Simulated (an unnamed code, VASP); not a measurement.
# B (Boron) in two plane-wave programs, part 2 of 2

Aim: how closely do two programs agree when they are given the same cell, functional and k mesh? The cell is taken from a series of runs on this material, whose earlier steps may have relaxed, scaled, displaced or heated it; both programs get it as it stands.

VASP 6.6.1 and the unnamed code.

So far: Set-up; the unnamed code: relaxation of cell and atoms, RPBE.

### 3. VASP: relaxation of cell and atoms, RPBE

Level of this step: RPBE; plane waves and PAW (B) (VASP).

The same cell, functional, mesh and smearing now go to VASP, with its own data sets.

Lines of VASP's logs that name or quote its potential files are left out.

Contents of INCAR:

```
SYSTEM = B
PREC = Accurate
ENCUT = 500
EDIFF = 1E-07
NELM = 120
ISMEAR = 0
SIGMA = 0.02
LREAL = .FALSE.
ALGO = Normal
GGA = RP
NBANDS = 30
LORBIT = 11
LWAVE = .FALSE.
LCHARG = .FALSE.
ISIF = 3
IBRION = 2
NSW = 80
EDIFFG = -0.005
LASPH = .TRUE.
GGA_COMPAT = .FALSE.
NELMIN = 4
EFERMI = MIDGAP
KPAR = 2
```

Contents of POSCAR:

```
B
1.0
    2.4589500000      1.4196750000      4.1935000000
   -2.4589500000      1.4196750000      4.1935000000
    0.0000000000     -2.8393510000      4.1935000000
B
12
Direct
    0.0101900001      0.6536101591      0.0101898254
    0.0101900219      0.0101900219      0.6536099407
    0.6536101591      0.0101900001      0.0101898254
    0.9898101173      0.3463899583      0.9898099398
    0.3463899583      0.9898101173      0.9898099398
    0.9898100955      0.9898100955      0.3463898245
    0.2211801855      0.6306000599      0.2211798118
    0.2211800552      0.2211800552      0.6305999469
    0.6306000599      0.2211801855      0.2211798118
    0.7788199319      0.3694000575      0.7788199534
    0.3694000575      0.7788199319      0.7788199534
    0.7788200622      0.7788200622      0.3693998184
```

Contents of KPOINTS:

```
Automatic mesh
0
Gamma
6 6 6
0 0 0
```

The projector-augmented-wave data sets are B (PBE family, release 64).

Launch:

```sh
$ mpirun -np 2 vasp_std
```

Numbers of over 12 decimals in the logs are rounded to 6 here.

Log:

```text
[banner, memory and clock lines left out]
running    2 mpi-ranks, on    1 nodes
 distrk:  each k-point on    1 cores,    2 groups
 distr:  one band on    1 cores,    1 groups

 POSCAR found type information on POSCAR B
 POSCAR found :  1 types and      12 ions
|                                                                             |
|               ----> ADVICE to this user running VASP <----                  |
|                                                                             |
|     You enforced a specific xc type in the INCAR file but a different       |
|     [... a line on the potential file left out ...]
|     I HOPE YOU KNOW WHAT YOU ARE DOING!                                     |
|                                                                             |

 LDA part: xc-table for (Slater+PW92), standard interpolation
 POSCAR, INCAR and KPOINTS ok, starting setup
 FFT: planning ... GRIDC
 FFT: planning ... GRID_SOFT
 FFT: planning ... GRID
 WAVECAR not read
 entering main loop
       N       E                     dE             d eps       ncg     rms          rms(c)
DAV:   1     0.728533904300E+02    0.72853E+02   -0.16114E+04  1920   0.106E+03
DAV:   2    -0.754401151495E+02   -0.14829E+03   -0.14134E+03  2412   0.216E+02
DAV:   3    -0.809320726799E+02   -0.54920E+01   -0.54461E+01  2544   0.369E+01
DAV:   4    -0.809711516333E+02   -0.39079E-01   -0.39038E-01  2506   0.325E+00
DAV:   5    -0.809715604468E+02   -0.40881E-03   -0.40876E-03  2492   0.321E-01    0.113E+01
DAV:   6    -0.775008682450E+02    0.34707E+01   -0.40902E+00  2238   0.102E+01    0.627E+00
DAV:   7    -0.767942159299E+02    0.70665E+00   -0.19410E+00  2426   0.671E+00    0.209E+00
DAV:   8    -0.767738745328E+02    0.20341E-01   -0.27342E-01  2270   0.272E+00    0.435E-01
DAV:   9    -0.767760156977E+02   -0.21412E-02   -0.27129E-02  2358   0.914E-01    0.160E-01
DAV:  10    -0.767771585852E+02   -0.11429E-02   -0.53016E-03  2238   0.391E-01    0.409E-02
DAV:  11    -0.767773331621E+02   -0.17458E-03   -0.48960E-04  2378   0.120E-01    0.221E-02
DAV:  12    -0.767773403281E+02   -0.71660E-05   -0.12231E-04  2374   0.587E-02    0.839E-03
DAV:  13    -0.767773565850E+02   -0.16257E-04   -0.40474E-05  2286   0.316E-02    0.255E-03
DAV:  14    -0.767773575870E+02   -0.10020E-05   -0.19539E-06  2480   0.697E-03    0.128E-03
DAV:  15    -0.767773576975E+02   -0.11052E-06   -0.40940E-07  2292   0.351E-03    0.360E-04
DAV:  16    -0.767773577336E+02   -0.36021E-07   -0.50387E-08  1630   0.132E-03
   1 F= -.76777358E+02 E0= -.76777358E+02  d E =-.767774E+02
[...]
2 F= -.76779098E+02 E0= -.76779098E+02  d E =-.174037E-02
[...]
3 F= -.76780537E+02 E0= -.76780537E+02  d E =-.317880E-02
[...]
4 F= -.76780749E+02 E0= -.76780749E+02  d E =-.212644E-03
[...]
5 F= -.76780841E+02 E0= -.76780841E+02  d E =-.304599E-03
[...]
6 F= -.76780871E+02 E0= -.76780871E+02  d E =-.301622E-04
 trial-energy change:   -0.000030  1 .order   -0.000028   -0.000104    0.000048
 step:   0.5986(harm=  0.5834)  dis= 0.00041  next Energy=   -76.780878 (dE=-0.373E-04)
 bond charge predicted
       N       E                     dE             d eps       ncg     rms          rms(c)
DAV:   1    -0.767808794672E+02   -0.81761E-05   -0.40571E-04  2052   0.104E-01    0.553E-03
DAV:   2    -0.767808787893E+02    0.67789E-06   -0.10160E-05  2376   0.173E-02    0.302E-03
DAV:   3    -0.767808783862E+02    0.40306E-06   -0.79142E-07  2468   0.468E-03    0.906E-04
DAV:   4    -0.767808783316E+02    0.54576E-07   -0.12612E-07  1702   0.173E-03
   7 F= -.76780878E+02 E0= -.76780878E+02  d E =-.372012E-04
 curvature:  -0.33 expect dE=-0.315E-05 dE for cont linesearch -0.259E-07
 trial: gam= 0.11290 g(F)=  0.729E-05 g(S)=  0.229E-05 ort =-0.330E-05 (trialstep = 0.803E+00)
 search vector abs. value=  0.106E-04
 reached required accuracy - stopping structural energy minimisation
```

Hardware: 2 MPI ranks of AMD EPYC 9R14 (Zen 4), shared host.

Parts of OUTCAR (step 3):

```text
ion  position               nearest neighbor table
   1  0.010  0.654  0.010-   4 1.67   3 1.75   2 1.75   7 1.80  11 1.81  12 1.81
   2  0.010  0.010  0.654-   6 1.67   3 1.75   1 1.75   8 1.80  10 1.81  11 1.81
   3  0.654  0.010  0.010-   5 1.67   1 1.75   2 1.75   9 1.80  10 1.81  12 1.81
   4  0.990  0.346  0.990-   1 1.67   5 1.75   6 1.75  10 1.80   9 1.81   8 1.81
   5  0.346  0.990  0.990-   3 1.67   4 1.75   6 1.75  11 1.80   7 1.81   8 1.81
   6  0.990  0.990  0.346-   2 1.67   4 1.75   5 1.75  12 1.80   9 1.81   7 1.81
   7  0.221  0.631  0.221-  11 1.79  12 1.79   1 1.80   5 1.81   6 1.81   9 2.01   8 2.01
   8  0.221  0.221  0.631-  10 1.79  11 1.79   2 1.80   4 1.81   5 1.81   7 2.01   9 2.01
   9  0.631  0.221  0.221-  10 1.79  12 1.79   3 1.80   4 1.81   6 1.81   7 2.01   8 2.01
  10  0.779  0.369  0.779-   9 1.79   8 1.79   4 1.80   3 1.81   2 1.81  11 2.01  12 2.01
  11  0.369  0.779  0.779-   7 1.79   8 1.79   5 1.80   1 1.81   2 1.81  10 2.01  12 2.01
  12  0.779  0.779  0.369-   7 1.79   9 1.79   6 1.80   3 1.81   1 1.81  10 2.01  11 2.01

  LATTYP: Found a trigonal (rhomboedric) cell.
 ALAT       =     5.0643217175
 COS(alpha) =     0.5284944408

 Subroutine GETGRP returns: Found 12 space group operations
 (whereof 12 operations were pure point group operations)

The static configuration has the point symmetry D_3d.

 Found     32 irreducible k-points:

   k-points           NKPTS =     32   k-points in BZ     NKDIM =     32   number of bands    NBANDS=     30

   dimension x,y,z NGX =    40 NGY =   40 NGZ =   40
   dimension x,y,z NGXF=    80 NGYF=   80 NGZF=   80

   ENCUT  =  500.0 eV  36.75 Ry    6.06 a.u.   9.23  9.23  9.23*2*pi/ulx,y,z

   NELECT =      36.0000    total number of electrons

 k-points in reciprocal lattice and weights: Automatic mesh
   0.00000000  0.00000000  0.00000000       0.005
   0.16666667  0.00000000  0.00000000       0.028
   0.33333333  0.00000000  0.00000000       0.028
   0.50000000  0.00000000  0.00000000       0.014
   0.16666667  0.16666667  0.00000000       0.028
   0.33333333  0.16666667  0.00000000       0.056
   0.50000000  0.16666667 -0.00000000       0.056
  -0.33333333  0.16666667 -0.00000000       0.056
  -0.16666667  0.16666667  0.00000000       0.028
[...]
-0.33333333  0.50000000  0.33333333       0.028
   0.50000000  0.50000000  0.50000000       0.005

 average (electrostatic) potential at core
       1 -25.7597       2 -25.7597       3 -25.7597       4 -25.7597       5 -25.7597
       6 -25.7597       7 -27.2466       8 -27.2466       9 -27.2466      10 -27.2467
      11 -27.2467      12 -27.2466

 E-fermi :   6.5963

 k-point     1 :       0.0000    0.0000    0.0000
  band No.  band energies     occupation
    ...
     14       1.5095      2.00000
     15       4.5266      2.00000
     16       5.0081      2.00000
     17       5.0081      2.00000
     18       5.5281      2.00000
     19       7.4258      0.00000
     20      10.3535      0.00000
     21      10.3535      0.00000
     22      10.5620      0.00000
     23      10.5620      0.00000
    ...

 k-point     2 :       0.1667    0.0000    0.0000
  band No.  band energies     occupation
    ...
     14       2.2058      2.00000
     15       4.1612      2.00000
     16       4.5466      2.00000
     17       4.6496      2.00000
     18       5.1745      2.00000
     19       7.6662      0.00000
     20       9.3438      0.00000
     21       9.8037      0.00000
     22      11.1035      0.00000
     23      11.5732      0.00000
    ...

 k-point     3 :       0.3333    0.0000    0.0000
  band No.  band energies     occupation
    ...
     14       2.7181      2.00000
     15       3.3405      2.00000
     16       3.5320      2.00000
     17       3.8536      2.00000
     18       5.2288      2.00000
     19       7.9201      0.00000
     20       9.5309      0.00000
     21       9.7110      0.00000
     22      10.1661      0.00000
     23      11.1645      0.00000
    ...

  Total        0.0159048      0.0159048     -0.0080322      0.0000000      0.0000000      0.0000000
  in kB        0.2881412      0.2881412     -0.1455158      0.0000000      0.0000000      0.0000000
  external PRESSURE =       0.1435889 kB  Pullay stress =       0.0000000 kB

  energy-cutoff  :      500.00
  volume of cell :       88.44
      direct lattice vectors                 reciprocal lattice vectors
     2.463123826  1.422084757  4.207941867     0.202994261  0.117198800  0.079215299
    -2.463123826  1.422084757  4.207941867    -0.202994261  0.117198800  0.079215299
     0.000000000 -2.844170520  4.207941868     0.000000000 -0.234397600  0.079215271

 POSITION                                       TOTAL-FORCE (eV/Angst)
 -----------------------------------------------------------------------------------
     -1.58533      0.91529      2.83788        -0.001218      0.000703     -0.002950
      0.00000     -1.83058      2.83788         0.000000     -0.001406     -0.002950
      1.58533      0.91529      2.83788         0.001218      0.000703     -0.002950
      1.58533     -0.91529      9.78594         0.001218     -0.000703      0.002950
     -1.58533     -0.91529      9.78594        -0.001218     -0.000703      0.002950
      0.00000      1.83058      9.78594         0.000000      0.001406      0.002950
     -1.00930      0.58272      4.51348         0.002365     -0.001365     -0.002655
      0.00000     -1.16544      4.51348         0.000000      0.002730     -0.002655
      1.00930      0.58272      4.51348        -0.002365     -0.001365     -0.002655
      1.00930     -0.58272      8.11035        -0.002365      0.001365      0.002655
     -1.00930     -0.58272      8.11035         0.002365      0.001365      0.002655
      0.00000      1.16544      8.11035         0.000000     -0.002730      0.002655
 -----------------------------------------------------------------------------------
    total drift:                               -0.000000     -0.000453     -0.000000

  FREE ENERGIE OF THE ION-ELECTRON SYSTEM (eV)
  ---------------------------------------------------
  free  energy   TOTEN  =       -76.7808783316 eV

  energy  without entropy=      -76.7808783316  energy(sigma->0) =      -76.78087833

 reached required accuracy - stopping structural energy minimisation

 total charge
# of ion       s       p       d       tot
------------------------------------------
    1        0.708   1.379   0.000   2.087
    2        0.708   1.379   0.000   2.087
    3        0.708   1.379   0.000   2.087
    4        0.708   1.379   0.000   2.087
    5        0.708   1.379   0.000   2.087
    6        0.708   1.379   0.000   2.087
    7        0.659   1.270   0.000   1.930
    8        0.659   1.270   0.000   1.930
    9        0.659   1.270   0.000   1.930
   10        0.659   1.270   0.000   1.930
   11        0.659   1.270   0.000   1.930
   12        0.659   1.270   0.000   1.930
--------------------------------------------------
tot          8.206  15.896   0.000  24.102

[... 3 further parts left out ...]
```

CONTCAR:

```
B
   1.00000000000000
     2.4631238262779300    1.4220847574450586    4.2079418672120470
    -2.4631238262779300    1.4220847574450586    4.2079418672120470
     0.0000000000000000   -2.8441705200327991    4.2079418683784997
  B
    12
Direct
     0.0102613550106332    0.6538884600848032    0.0102611803107603
     0.0102613768107075    0.0102613768107075    0.6538882416848794
     0.6538884600848032    0.0102613550106332    0.0102611803107603
     0.9897387623893730    0.3461116573151959    0.9897385848892346
     0.3461116573151959    0.9897387623893730    0.9897385848892346
     0.9897387405892917    0.9897387405892917    0.3461115235151226
     0.2209485240510149    0.6307130592884668    0.2209481503509862
     0.2209483937510039    0.2209483937510039    0.6307129462884512
     0.6307130592884668    0.2209485240510149    0.2209481503509862
     0.7790515933489912    0.3692870581115322    0.7790516148490157
     0.3692870581115322    0.7790515933489912    0.7790516148490157
     0.7790517236489952    0.7790517236489952    0.3692868190115453
```

### 4. Comparison

Known differences besides the potentials themselves: the cutoff is 420 eV in the unnamed code and 500 eV in VASP; the unnamed code makes its cores anew for this functional, VASP keeps those of its PBE data sets; the unnamed code adds a Pulay correction to the stress that steers its cell, VASP none. Total energies have different zeros and are not compared.

Compared:

```
                                         quantity  unnamed  VASP  difference
                                      volume (Å³)   88.46  88.44     +0.03 %
edge a after relaxation, in the typed setting (Å)   5.079  5.079     +0.00 %
```

### 5. Outcome

- difference in volume (relaxation of cell and atoms, RPBE): 0.028 %

In words: The difference in volume is 0.028 % (relaxation of cell and atoms, RPBE), within the 1.2 % picked in this series as the mark of a large difference, as far as the stopping tolerances let one tell. 2 further pairs of this series are not shown here. Such differences can come from data sets, numerical settings and the points named under the comparisons, not from the functional's error against experiment.

[Lines on the potential files, build, host, timing and source positions are cut from VASP's logs without a mark.]

[Logs are printed without paths, hosts, clocks, repeated set-up lines and the standing remarks that a program may print on its own settings, such as how far it seeks lower states.]

[Hosts, paths, dates, database ids (printed as entryN), source tags and the programs' standing remarks are cut or masked in the printed files.]

[VASP runs that did not converge can be left out without a line of their own.]
